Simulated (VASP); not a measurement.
# RbBH4 (F-43m) in VASP: a series of runs, part 2 of 2

VASP 6.6.1.

### Step 3. Relaxation of cell and atoms, PBEsol

This run uses another cell than the first one, of 13.73 Å³/atom, 1.023 times its volume.

Input file INCAR:

```
SYSTEM = RbBH4
ALGO = Normal ; EDIFF = 1E-6
EDIFFG = -0.01 ; ENCUT = 600
GGA = PS ; IBRION = 2
ISIF = 3 ; ISMEAR = 0
LASPH = .TRUE. ; LCHARG = .FALSE.
LREAL = .FALSE. ; LWAVE = .FALSE.
NELM = 60 ; NSW = 80
PREC = Accurate ; SIGMA = 0.01
```

Input file KPOINTS:

```
k-points
0
G
  4 4 4
  0 0 0
```

Input file POSCAR:

```
RbBH4
1.0
    0.0000000000      3.4532402200      3.4532402200
    3.4532402200      0.0000000000      3.4532402200
    3.4532402200      3.4532402200      0.0000000000
Rb B H
1 1 4
Direct
    0.0000000000      0.0000000000      0.0000000000
    0.5000000000      0.5000000000      0.5000000000
    0.6024152006      0.6024152006      0.6024152006
    0.1927543981      0.6024152006      0.6024152006
    0.6024152006      0.6024152006      0.1927543981
    0.6024152006      0.1927543981      0.6024152006
```

Potentials or basis: VASP PAW PBE potentials, release 64 (Rb_sv, B, H).

Command:

```bash
> cat potpaw_PBE.64/Rb_sv/POTCAR potpaw_PBE.64/B/POTCAR potpaw_PBE.64/H/POTCAR > POTCAR
> mpirun -np 1 vasp_std > vasp.out
```

OUTCAR:

```text
SYSTEM = RbBH4
   EDIFF = 1E-6
   EDIFFG = -0.01
   ENCUT = 600
   GGA = PS
   IBRION = 2
   ISIF = 3
   ISMEAR = 0
   LASPH = .TRUE.
   LREAL = .FALSE.
   NELM = 60
   NSW = 80
   PREC = Accurate

 ion  position               nearest neighbor table
   1  0.000  0.000  0.000-   5 2.92   6 2.92   4 2.92   5 2.92   4 2.92   6 2.92   3 2.92   3 2.92
                             3 2.92   4 2.92   5 2.92   6 2.92   2 3.45   2 3.45   2 3.45   2 3.45
   2  0.500  0.500  0.500-   3 1.23   4 1.23   5 1.23   6 1.23   1 3.45   1 3.45   1 3.45   1 3.45
                             1 3.45   1 3.45
   3  0.602  0.602  0.602-   2 1.23   1 2.92   1 2.92   1 2.92
   4  0.193  0.602  0.602-   2 1.23   1 2.92   1 2.92   1 2.92
   5  0.602  0.602  0.193-   2 1.23   1 2.92   1 2.92   1 2.92
   6  0.602  0.193  0.602-   2 1.23   1 2.92   1 2.92   1 2.92

  LATTYP: Found a face centered cubic cell.
 ALAT       =     6.9064804400
[... 182 lines left out ...]
  Total        0.1548596      0.1548596      0.1548596     -0.0000000      0.0000000      0.0000000
  in kB        3.0125779      3.0125779      3.0125779     -0.0000000      0.0000000      0.0000000
  external PRESSURE =       3.0125779 kB  Pullay stress =       0.0000000 kB
[... 187 lines left out ...]
--------------------------------------- Ionic step        6  -------------------------------------------

 number of electron      16.0000000 magnetization

 Free energy of the ion-electron system (eV)
  ---------------------------------------------------
  ext. energy  EPLUGINS =         0.00000000
  ---------------------------------------------------
  free energy    TOTEN  =       -23.48616848 eV

  energy without entropy =      -23.48616848  energy(sigma->0) =      -23.48616848

 E-fermi :  -3.2564     XC(G=0):  -7.5520

 val. band max:       -3.3087107186   @ k =   0.0000   0.0000   0.0000
 cond. band min:       2.5140205294   @ k =   0.5000   0.5000   0.0000
 fundamental gap:      5.8227312479
 Fermi energy:        -3.2564315225

 k-point     1 :       0.0000    0.0000    0.0000
  band No.  band energies     occupation
      1     -26.8705      2.00000
      2     -10.9593      2.00000
      3     -10.9593      2.00000
      4     -10.9593      2.00000
      5      -9.0644      2.00000
      6      -3.3087      2.00000
      7      -3.3087      2.00000
      8      -3.3087      2.00000
      9       2.9471      0.00000
     10       4.1547      0.00000
     11       4.1547      0.00000
     12       4.1547      0.00000
[... 136 lines left out ...]
  FREE ENERGIE OF THE ION-ELECTRON SYSTEM (eV)
  ---------------------------------------------------
  free  energy   TOTEN  =       -23.4861684757 eV

  energy  without entropy=      -23.4861684757  energy(sigma->0) =      -23.48616848

 reached required accuracy - stopping structural energy minimisation
```

OSZICAR:

```text
N       E                     dE             d eps       ncg     rms          rms(c)
DAV:   1     0.661361752351E+02    0.66136E+02   -0.74287E+03   192   0.129E+03
DAV:   2    -0.223249868063E+02   -0.88461E+02   -0.84502E+02   268   0.194E+02
DAV:   3    -0.268916375747E+02   -0.45667E+01   -0.45488E+01   260   0.490E+01
[... 48 lines left out ...]
DAV:   3    -0.234859253215E+02    0.60568E-02   -0.24383E-02   256   0.103E+00    0.563E-02
DAV:   4    -0.234860813033E+02   -0.15598E-03   -0.16929E-03   260   0.254E-01    0.368E-02
DAV:   5    -0.234861333597E+02   -0.52056E-04   -0.56197E-05   352   0.563E-02    0.286E-02
DAV:   6    -0.234861688934E+02   -0.35534E-04   -0.39247E-05   220   0.633E-02    0.115E-02
DAV:   7    -0.234861684757E+02    0.41768E-06   -0.31918E-06   280   0.153E-02
   6 F= -.23486168E+02 E0= -.23486168E+02  d E =-.202869E-02
```

Run time: 28 s. Hardware: 1 thread of Intel Xeon 6975P-C (Granite Rapids), shared host; peak memory 0.25 GiB.

What came out:

| Item | Value |
| --- | --- |
| Free energy | -23.4862 eV |
| Relaxed volume | 13.30 Å³/atom |
| Relaxed cell | a = 4.833 Å, b = 4.833 Å, c = 4.833 Å, α = 60.00°, β = 60.00°, γ = 60.00° |
| Space group after relaxing (to 0.05 Å) | F-43m (No. 216) |
| Energy gained by relaxing | 1.0 meV/atom |
| Ionic steps | 6 |
| Pressure after relaxing | 0.1 GPa |
| Band gap on the k mesh | 5.82 eV, indirect (least direct gap 5.93 eV) |

The path:
| step | energy change (eV) | largest force (eV/Å) | pressure (GPa) | volume (Å³) |
| --- | --- | --- | --- | --- |
| 1 | 0.0000 | 0.2067 | 0.30 | 82.36 |
| 2 | -0.0036 | 0.0170 | -0.40 | 82.67 |
| 3 | -0.0037 | 0.0145 | -0.31 | 82.62 |
| 4 | -0.0043 | 0.0128 | -0.27 | 82.34 |
| 5 | -0.0056 | 0.0078 | -0.15 | 81.49 |
| 6 | -0.0058 | 0.0019 | 0.12 | 79.82 |

Final structure:
```
Rb B H
1.0
     0.00000    3.41738    3.41738
     3.41738    0.00000    3.41738
     3.41738    3.41738    0.00000
Rb B H
1 1 4
Direct
  0.00000 0.00000 0.00000
  0.50000 0.50000 0.50000
  0.60430 0.60430 0.60430
  0.18711 0.60430 0.60430
  0.60430 0.60430 0.18711
  0.60430 0.18711 0.60430
```

Levels at points of the mesh, in eV from the valence-band top:
```
           k point  band 4  band 5  band 6  band 7  band 8  band 9  band 10  band 11  band 12
(0.00, 0.00, 0.00)   -7.65   -5.76    0.00    0.00    0.00    6.26     7.46     7.46     7.46
(0.50, 0.00, 0.00)   -7.66   -4.90   -1.19   -0.28   -0.28    7.19     8.44     9.72     9.72
(0.50, 0.50, 0.00)   -7.74   -5.33   -0.80   -0.11   -0.11    5.82     8.36     9.88    10.29
```

Caveat: the PAW data sets were made with another functional, which shifts forces and pressure a little.
